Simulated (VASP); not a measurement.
# TiAl in VASP: a series of runs

TiAl is run at these levels: PBEsol; tasks: single point.

All numbers are computed with VASP 6.6.1; they aren't measurements. Logs are shortened: lines on timing, memory, paths and dates and some standing lists are left out, and cuts for length are marked.

### 1 The cell of the first run

The typed cell holds 2 atoms: a = 3.172 Å, b = 3.187 Å, c = 3.262 Å, α = 89.91°, β = 91.38°, γ = 98.78°.

### 2 Single point, PBEsol

INCAR

```
  ALGO = Fast
  EDIFF = 1E-6
  ENCUT = 520
  GGA = PS
  ISIF = 2
  ISMEAR = 0
  LASPH = True
  LCHARG = False
  LREAL = False
  LWAVE = False
  NBANDS = 14
  NELM = 60
  PREC = Accurate
  SIGMA = 0.15
```

KPOINTS

```
k-points
0
Gamma
  10 10 10
```

POSCAR

```
TiAl
1.0
    3.1628079773     -0.2432859787     -0.0386739155
   -0.2432859787      3.1774397418      0.0010909958
   -0.0386739155      0.0010909958      3.2613298947
Ti Al
1 1
Direct
    0.0000058957     -0.0000024852      0.0000264537
    0.4999941043      0.5000024852      0.4999735463
```

Potentials or basis: VASP PAW PBE potentials, release 64 (Ti_sv, Al).

Command:

```sh
cat potpaw_PBE.64/Ti_sv/POTCAR potpaw_PBE.64/Al/POTCAR > POTCAR
mpirun -np 1 vasp_std > vasp.out
```

OUTCAR:

```text
EDIFF = 1E-6
   ENCUT = 520
   GGA = PS
   ISIF = 2
   ISMEAR = 0
   LASPH = True
   LREAL = False
   NELM = 60
   PREC = Accurate

 ion  position               nearest neighbor table
   1  0.000  1.000  0.000-   2 2.61   2 2.61   2 2.66   2 2.66   2 2.89   2 2.89   2 2.94   2 2.94

   2  0.500  0.500  0.500-   1 2.61   1 2.61   1 2.66   1 2.66   1 2.89   1 2.89   1 2.94   1 2.94

  LATTYP: Found a triclinic cell.
 ALAT       =     3.1723868050
 B/A-ratio  =     1.0045244519
 C/A-ratio  =     1.0281089834
 COS(alpha) =     0.0015810948
 COS(beta)  =     0.0240372786
 COS(gamma) =     0.1525816839

  Lattice vectors:

 A1 = (   3.1628079773,  -0.2432859787,  -0.0386739155)
 A2 = (   0.2432859787,  -3.1774397418,  -0.0010909958)
 A3 = (   0.0386739155,  -0.0010909958,  -3.2613298947)

Analysis of symmetry for initial positions (statically):
=====================================================================
 Subroutine PRICEL returns:
 Original cell was already a primitive cell.

 Routine SETGRP: Setting up the symmetry group for a
 triclinic supercell.

 Subroutine GETGRP returns: Found  1 space group operations
 (whereof  1 operations were pure point group operations)
 out of a pool of  2 trial point group operations.

The static configuration has the point symmetry C_1 .

Analysis of symmetry for dynamics (positions and initial velocities):
=====================================================================
 Subroutine PRICEL returns:
 Original cell was already a primitive cell.

 Routine SETGRP: Setting up the symmetry group for a
 triclinic supercell.

 Subroutine GETGRP returns: Found  1 space group operations
 (whereof  1 operations were pure point group operations)
 out of a pool of  2 trial point group operations.

The dynamic configuration has the point symmetry C_1 .

 Subroutine INISYM returns: Found  1 space group operations
 (whereof  1 operations are pure point group operations),
 and found     1 'primitive' translations

----------------------------------------------------------------------------------------

                                     Primitive cell

  volume of cell :      32.5774

  direct lattice vectors                    reciprocal lattice vectors
     3.162807977 -0.243285979 -0.038673916     0.318094107  0.024354114  0.003763917
    -0.243285979  3.177439742  0.001090996     0.024354114  0.316583443  0.000182894
    -0.038673916  0.001090996  3.261329895     0.003763917  0.000182894  0.306667954

  length of vectors
     3.172386805  3.186740117  3.261559373     0.319047255  0.317518870  0.306691106

  position of ions in fractional coordinates (direct lattice)
     0.000005896  0.999997515  0.000026454
     0.499994104  0.500002485  0.499973546

  ion indices of the primitive-cell ions
   primitive index   ion index
                 1           1
                 2           2

----------------------------------------------------------------------------------------

 KPOINTS: k-points

Automatic generation of k-mesh.
 Grid dimensions read from file:
 generate k-points for:   10   10   10

 Generating k-lattice:

  Cartesian coordinates                     Fractional coordinates (reciprocal lattice)
     0.031809411  0.002435411  0.000376392     0.100000000 -0.000000000  0.000000000
     0.002435411  0.031658344  0.000018289    -0.000000000  0.100000000  0.000000000
     0.000376392  0.000018289  0.030666795    -0.000000000  0.000000000  0.100000000

  Length of vectors
     0.031904726  0.031751887  0.030669111

  Shift w.r.t. Gamma in fractional coordinates (k-lattice)
     0.000000000  0.000000000  0.000000000

 Subroutine IBZKPT returns following result:
 ===========================================

 Found    504 irreducible k-points:

 Following reciprocal coordinates:
            Coordinates               Weight
  0.000000  0.000000  0.000000      1.000000
  0.100000  0.000000  0.000000      2.000000
  0.200000  0.000000  0.000000      2.000000
  0.300000  0.000000  0.000000      2.000000
  0.400000 -0.000000  0.000000      2.000000
  0.500000  0.000000 -0.000000      1.000000
[... 16 lines left out ...]
 -0.400000  0.200000  0.000000      2.000000
 -0.300000  0.200000 -0.000000      2.000000
 [... further k-points ...]
   k-points           NKPTS =    504   k-points in BZ     NKDIM =    504   number of bands    NBANDS=     14
   number of dos      NEDOS =    301   number of ions     NIONS =      2
   total plane-waves  NPLWV =  13824
   dimension x,y,z NGX =    24 NGY =   24 NGZ =   24
   dimension x,y,z NGXF=    48 NGYF=   48 NGZF=   48
   ions per type =               1   1
   NGX,Y,Z   is equivalent  to a cutoff of  12.58, 12.52, 12.23 a.u.
   NGXF,Y,Z  is equivalent  to a cutoff of  25.15, 25.04, 24.47 a.u.
 SYSTEM =  unknown system
   PREC   = accura    normal or accurate (medium, high low for compatibility)
   ISTART =      0    job   : 0-new  1-cont  2-samecut
   ICHARG =      2    charge: 1-file 2-atom 10-const
   ISPIN  =      1    spin polarized calculation?
   LNONCOLLINEAR =      F non collinear calculations
   LSORBIT =      F    spin-orbit coupling
   LASPH  =      T    aspherical Exc in radial PAW
   ENCUT  =  520.0 eV  38.22 Ry    6.18 a.u.   5.90  5.93  6.06*2*pi/ulx,y,z
   NELM   =     60;   NELMIN=  2; NELMDL= -5     # of ELM steps
   EDIFF  = 0.1E-05   stopping-criterion for ELM
   LREAL  =      F    real-space projection
   EDIFFG = 0.1E-04   stopping-criterion for IOM
   NSW    =      0    number of steps for IOM
   IBRION =     -1    ionic relax: 0-MD 1-quasi-New 2-CG
   NFREE  =      0    steps in history (QN), initial steepest desc. (CG)
   ISIF   =      2    stress and relaxation
   ISYM   =      2    0-nonsym 1-usesym 2-fastsym
   POTIM  = 0.5000    time-step for ionic-motion
   TEBEG  =    0.0;   TEEND  =   0.0 temperature during run
   PSTRESS=    0.0 pullay stress
   NELECT =      15.0000    total number of electrons
   NUPDOWN=      -1.0000    fix difference up-down
   EMIN   =  10.00;   EMAX   =-10.00  energy-range for DOS
   EFERMI =   0.00;   METHOD = LEGACY
   ISMEAR =     0;   SIGMA  =   0.15  broadening in eV -4-tet -1-fermi 0-gaus
   EFERMI_NEDOS =   21; number of points for ismear=-14 and -15
   IALGO  =     68    algorithm
   IMIX   =      4    mixing-type and parameters
     AMIX     =   0.40;   BMIX     =  1.00
     AMIX_MAG =   1.60;   BMIX_MAG =  1.00
  volume/ion in A,a.u.               =      16.29       109.92
  Fermi-wavevector in a.u.,A,eV,Ry     =   1.264153  2.388904 21.743252  1.598084
  Thomas-Fermi vector in A             =   2.397473
   LORBIT       =      0    0 simple, 1 ext, 2 COOP (PROOUT), +10 PAW based schemes
   GGA     = PS    functional components
   LHFCALC =     F    Hartree Fock is set to
   AEXX    =    0.0000 exact exchange contribution
   IVDW    =     0    specifies the selected vdW correction
   LEPSILON=     F    determine dielectric tensor
   LRPA    =     F    only Hartree local field effects (RPA)
 non-spin polarized calculation
 RMM-DIIS sequential band-by-band and
 Gauss-broadening in eV      SIGMA  =   0.15
  energy-cutoff  :      520.00
  volume of cell :       32.58
 maximum number of plane-waves:       893
   NGX = 11   NGY = 11   NGZ = 13

 number of electron      14.9999999 magnetization

 Free energy of the ion-electron system (eV)
  ---------------------------------------------------
  ext. energy  EPLUGINS =         0.00000000
  ---------------------------------------------------
  free energy    TOTEN  =       -12.80064329 eV

  energy without entropy =      -12.77261375  energy(sigma->0) =      -12.78662852

 E-fermi :   8.3418     XC(G=0): -11.1206

 val. band max:        8.3412800324   @ k =  -0.0000  -0.1000   0.4000
 cond. band min:       8.3426411654   @ k =   0.4000   0.3000   0.3000
 fundamental gap:      0.0013611330
 Fermi energy:         8.3417682011

 k-point     1 :       0.0000    0.0000    0.0000
  band No.  band energies     occupation
      1     -48.2002      2.00000
      2     -24.5301      2.00000
      3     -24.5278      2.00000
      4     -24.4676      2.00000
      5      -0.6507      2.00000
      6       7.0266      2.00000
      7       7.2625      2.00000
      8       9.8803      0.00000
      9      10.0873      0.00000
     10      10.4414      0.00000
     11      12.3503      0.00000
     12      13.0583      0.00000
     13      13.5720      0.00000
     14      17.4433      0.00000

 k-point     2 :       0.1000    0.0000    0.0000
  band No.  band energies     occupation
      1     -48.1987      2.00000
      2     -24.5364      2.00000
      3     -24.5277      2.00000
      4     -24.4757      2.00000
      5      -0.4867      2.00000
      6       7.0510      2.00000
      7       7.2268      2.00000
      8       9.6943      0.00000
      9       9.8921      0.00000
     10      10.3425      0.00000
     11      12.5720      0.00000
     12      12.7911      0.00000
     13      13.6783      0.00000
     14      17.1873      0.00000

 k-point     3 :       0.2000    0.0000    0.0000
  band No.  band energies     occupation
      1     -48.1948      2.00000
      2     -24.5674      2.00000
      3     -24.5238      2.00000
      4     -24.4857      2.00000
      5      -0.0038      2.00000
      6       6.7240      2.00000
      7       7.3307      2.00000
      8       9.2275      0.00000
      9       9.5275      0.00000
     10      10.3011      0.00000
     11      11.6399      0.00000
     12      13.7081      0.00000
     13      14.3534      0.00000
     14      16.6344      0.00000
[... 324 lines left out ...]
 k-point    23 :      -0.4000    0.2000    0.0000
  band No.  band energies     occupation
      1     -48.1814      2.00000
      2     -24.6467      2.00000
      3     -24.5451      2.00000
      4     -24.5051      2.00000
      5       1.9276      2.00000
      6       5.2701      2.00000
      7       7.9603      1.99968
      8       8.1794      1.87414
      9       8.7269      0.00028
     10       9.7977      0.00000
     11      11.3590      0.00000
     12      14.5515      0.00000
     13      15.4482      0.00000
     14      16.1004      0.00000

 k-point    24 :      -0.3000    0.2000   -0.0000
  band No.  band energies     occupation
      1     -48.1853      2.00000
      2     -24.6056      2.00000
      3     -24.5470      2.00000
      4     -24.5084      2.00000
      5       1.0420      2.00000
      6       6.3907      2.00000
      7       7.7118      2.00000
      8       8.2971      1.32634
      9       9.0723      0.00000
     10       9.7033      0.00000
     11      11.4746      0.00000
     12      14.3093      0.00000
     13      15.1118      0.00000
     14      15.6877      0.00000

 [... further k-points ...]
[... 5 lines left out ...]
  --------------------------------------------------------------------------------------
  -------------------------------------------------------------------------------------
  Total       -0.5956980     -0.5712731      0.1105975      2.4012086      0.3403738      0.3855678
  in kB      -29.2968088    -28.0955806      5.4392569    118.0929850     16.7398043     18.9624725
  external PRESSURE =     -17.3177108 kB  Pullay stress =       0.0000000 kB

 VOLUME and BASIS-vectors are now :
 -----------------------------------------------------------------------------
  energy-cutoff  :      520.00
  volume of cell :       32.58
      direct lattice vectors                 reciprocal lattice vectors
     3.162807977 -0.243285979 -0.038673916     0.318094107  0.024354114  0.003763917
    -0.243285979  3.177439742  0.001090996     0.024354114  0.316583443  0.000182894
    -0.038673916  0.001090996  3.261329895     0.003763917  0.000182894  0.306667954

 POSITION                                       TOTAL-FORCE (eV/Angst)
 -----------------------------------------------------------------------------------
     -0.24327      3.17743      0.00118        -0.000272     -0.000047     -0.001239
      1.44041      1.46763      1.61179         0.000272      0.000047      0.001239
 -----------------------------------------------------------------------------------
    total drift:                               -0.000004     -0.000000     -0.000009

  FREE ENERGIE OF THE ION-ELECTRON SYSTEM (eV)
  ---------------------------------------------------
  free  energy   TOTEN  =       -12.8006432870 eV

  energy  without entropy=      -12.7726137547  energy(sigma->0) =      -12.78662852
```

Wall time 5.6 min (1 thread of Intel Xeon Platinum 8375C at 2.90GHz (Ice Lake), shared host); peak memory 0.33 GiB.

Results:

```yaml
Free_energy: -12.8006 eV
Pressure: -1.7 GPa
```

Stress tensor (GPa, compression positive):
```
-2.93 11.81  1.90
11.81 -2.81  1.67
 1.90  1.67  0.54
```

Caveat: the cell differs from its parent crystal (all atoms moved at random, sigma 0.1 Å a component, cell strained at random, sigma 0.06, then relaxed in part); the PAW data sets were made with another functional, which shifts forces and pressure a little.

### 3 Single point, PBEsol

INCAR

```
SYSTEM = TiAl
  ALGO = Fast
  EDIFF = 1E-6
  ENCUT = 520
  GGA = PS
  ISIF = 2
  ISMEAR = 0
  LASPH = .True.
  LCHARG = .False.
  LREAL = .False.
  LWAVE = .False.
  NBANDS = 14
  NELM = 60
  PREC = Accurate
  SIGMA = 0.15
```

KPOINTS

```
k-points
0
Gamma
  10 10 10
  0 0 0
```

POSCAR is that of step 2.

Potentials or basis: VASP PAW PBE potentials, release 64 (Ti_sv, Al).

Command:

```sh
cat potpaw_PBE.64/Ti_sv/POTCAR potpaw_PBE.64/Al/POTCAR > POTCAR
mpirun -np 1 vasp_std > vasp.out
```

OUTCAR:

```text
SYSTEM = TiAl
   EDIFF = 1E-6
   ENCUT = 520
   GGA = PS
   ISIF = 2
   ISMEAR = 0
   LASPH = .True.
   LREAL = .False.
   NELM = 60
   PREC = Accurate

 ion  position               nearest neighbor table
   1  0.000  1.000  0.000-   2 2.61   2 2.61   2 2.66   2 2.66   2 2.89   2 2.89   2 2.94   2 2.94

   2  0.500  0.500  0.500-   1 2.61   1 2.61   1 2.66   1 2.66   1 2.89   1 2.89   1 2.94   1 2.94

  LATTYP: Found a triclinic cell.
 ALAT       =     3.1723868050
 B/A-ratio  =     1.0045244519
 C/A-ratio  =     1.0281089834
 COS(alpha) =     0.0015810948
 COS(beta)  =     0.0240372786
 COS(gamma) =     0.1525816839

  Lattice vectors:

 A1 = (   3.1628079773,  -0.2432859787,  -0.0386739155)
 A2 = (   0.2432859787,  -3.1774397418,  -0.0010909958)
 A3 = (   0.0386739155,  -0.0010909958,  -3.2613298947)

Analysis of symmetry for initial positions (statically):
=====================================================================
 Subroutine PRICEL returns:
 Original cell was already a primitive cell.

[... 174 lines left out ...]
 fundamental gap:      0.0013611330
 Fermi energy:         8.3417682011

 k-point     1 :       0.0000    0.0000    0.0000
  band No.  band energies     occupation
      1     -48.2002      2.00000
      2     -24.5301      2.00000
      3     -24.5278      2.00000
      4     -24.4676      2.00000
      5      -0.6507      2.00000
      6       7.0266      2.00000
      7       7.2625      2.00000
      8       9.8803      0.00000
      9      10.0873      0.00000
     10      10.4414      0.00000
     11      12.3503      0.00000
     12      13.0583      0.00000
     13      13.5720      0.00000
     14      17.4433      0.00000
[... 377 lines left out ...]
      1     -48.1853      2.00000
      2     -24.6056      2.00000
      3     -24.5470      2.00000
      4     -24.5084      2.00000
      5       1.0420      2.00000
      6       6.3907      2.00000
      7       7.7118      2.00000
      8       8.2971      1.32634
      9       9.0723      0.00000
     10       9.7033      0.00000
     11      11.4746      0.00000
     12      14.3093      0.00000
     13      15.1118      0.00000
     14      15.6877      0.00000

 [... further k-points ...]
[... 5 lines left out ...]
  --------------------------------------------------------------------------------------
  -------------------------------------------------------------------------------------
  Total       -0.5956980     -0.5712731      0.1105975      2.4012086      0.3403738      0.3855678
  in kB      -29.2968088    -28.0955806      5.4392569    118.0929850     16.7398043     18.9624725
  external PRESSURE =     -17.3177108 kB  Pullay stress =       0.0000000 kB

 VOLUME and BASIS-vectors are now :
 -----------------------------------------------------------------------------
  energy-cutoff  :      520.00
  volume of cell :       32.58
      direct lattice vectors                 reciprocal lattice vectors
     3.162807977 -0.243285979 -0.038673916     0.318094107  0.024354114  0.003763917
    -0.243285979  3.177439742  0.001090996     0.024354114  0.316583443  0.000182894
    -0.038673916  0.001090996  3.261329895     0.003763917  0.000182894  0.306667954

 POSITION                                       TOTAL-FORCE (eV/Angst)
 -----------------------------------------------------------------------------------
     -0.24327      3.17743      0.00118        -0.000272     -0.000047     -0.001239
      1.44041      1.46763      1.61179         0.000272      0.000047      0.001239
 -----------------------------------------------------------------------------------
    total drift:                               -0.000004     -0.000000     -0.000009

  FREE ENERGIE OF THE ION-ELECTRON SYSTEM (eV)
  ---------------------------------------------------
  free  energy   TOTEN  =       -12.8006432870 eV

  energy  without entropy=      -12.7726137547  energy(sigma->0) =      -12.78662852
```

OSZICAR:

```text
N       E                     dE             d eps       ncg     rms          rms(c)
DAV:   1     0.990292843947E+02    0.99029E+02   -0.70878E+03 14130   0.109E+03
DAV:   2    -0.901240864734E+01   -0.10804E+03   -0.10405E+03 14610   0.299E+02
DAV:   3    -0.144506234286E+02   -0.54382E+01   -0.52969E+01 21596   0.647E+01
[... 16 lines left out ...]
RMM:  20    -0.128006381487E+02   -0.31580E-05   -0.38356E-05 19885   0.388E-02    0.123E-02
RMM:  21    -0.128006401422E+02   -0.19935E-05   -0.22150E-05 18191   0.200E-02    0.537E-03
RMM:  22    -0.128006416180E+02   -0.14758E-05   -0.15515E-05 15116   0.153E-02    0.129E-03
RMM:  23    -0.128006426206E+02   -0.10026E-05   -0.91811E-06 13817   0.109E-02    0.358E-03
RMM:  24    -0.128006432870E+02   -0.66641E-06   -0.75466E-06 12074   0.788E-03
   1 F= -.12800643E+02 E0= -.12786629E+02  d E =-.280295E-01
```

stdout:

```text
POSCAR found type information on POSCAR TiAl
 POSCAR found :  2 types and       2 ions
 scaLAPACK will be used
 -----------------------------------------------------------------------------
|                                                                             |
|                                                                             |
|     You enforced a specific xc type in the INCAR file but a different       |
|     I HOPE YOU KNOW WHAT YOU ARE DOING!                                     |
|                                                                             |
 -----------------------------------------------------------------------------

 LDA part: xc-table for (Slater+PW92), standard interpolation
 POSCAR, INCAR and KPOINTS ok, starting setup
 FFT: planning ... GRIDC
 FFT: planning ... GRID_SOFT
 FFT: planning ... GRID
 WAVECAR not read
 entering main loop
WARNING in EDDRMM: call to ZHEGV failed, returncode =   6  3     10
WARNING in EDDRMM: call to ZHEGV failed, returncode =   8  4     12
WARNING in EDDRMM: call to ZHEGV failed, returncode =   8  4      6
WARNING in EDDRMM: call to ZHEGV failed, returncode =   8  4      6
WARNING in EDDRMM: call to ZHEGV failed, returncode =   8  4      9
WARNING in EDDRMM: call to ZHEGV failed, returncode =   6  3      7
WARNING in EDDRMM: call to ZHEGV failed, returncode =   6  3      5
WARNING in EDDRMM: call to ZHEGV failed, returncode =   6  3     12
WARNING in EDDRMM: call to ZHEGV failed, returncode =   6  3     11
```

Run time: 5.8 min. Hardware: 1 thread of Intel Xeon Platinum 8375C at 2.90GHz (Ice Lake), shared host; peak memory 0.33 GiB.

What came out:

```yaml
Free_energy: -12.8006 eV
Pressure: -1.7 GPa
```

Stress tensor (GPa, compression positive):
```
-2.93 11.81  1.90
11.81 -2.81  1.67
 1.90  1.67  0.54
```

Caveat: the PAW data sets were made with another functional, which shifts forces and pressure a little.
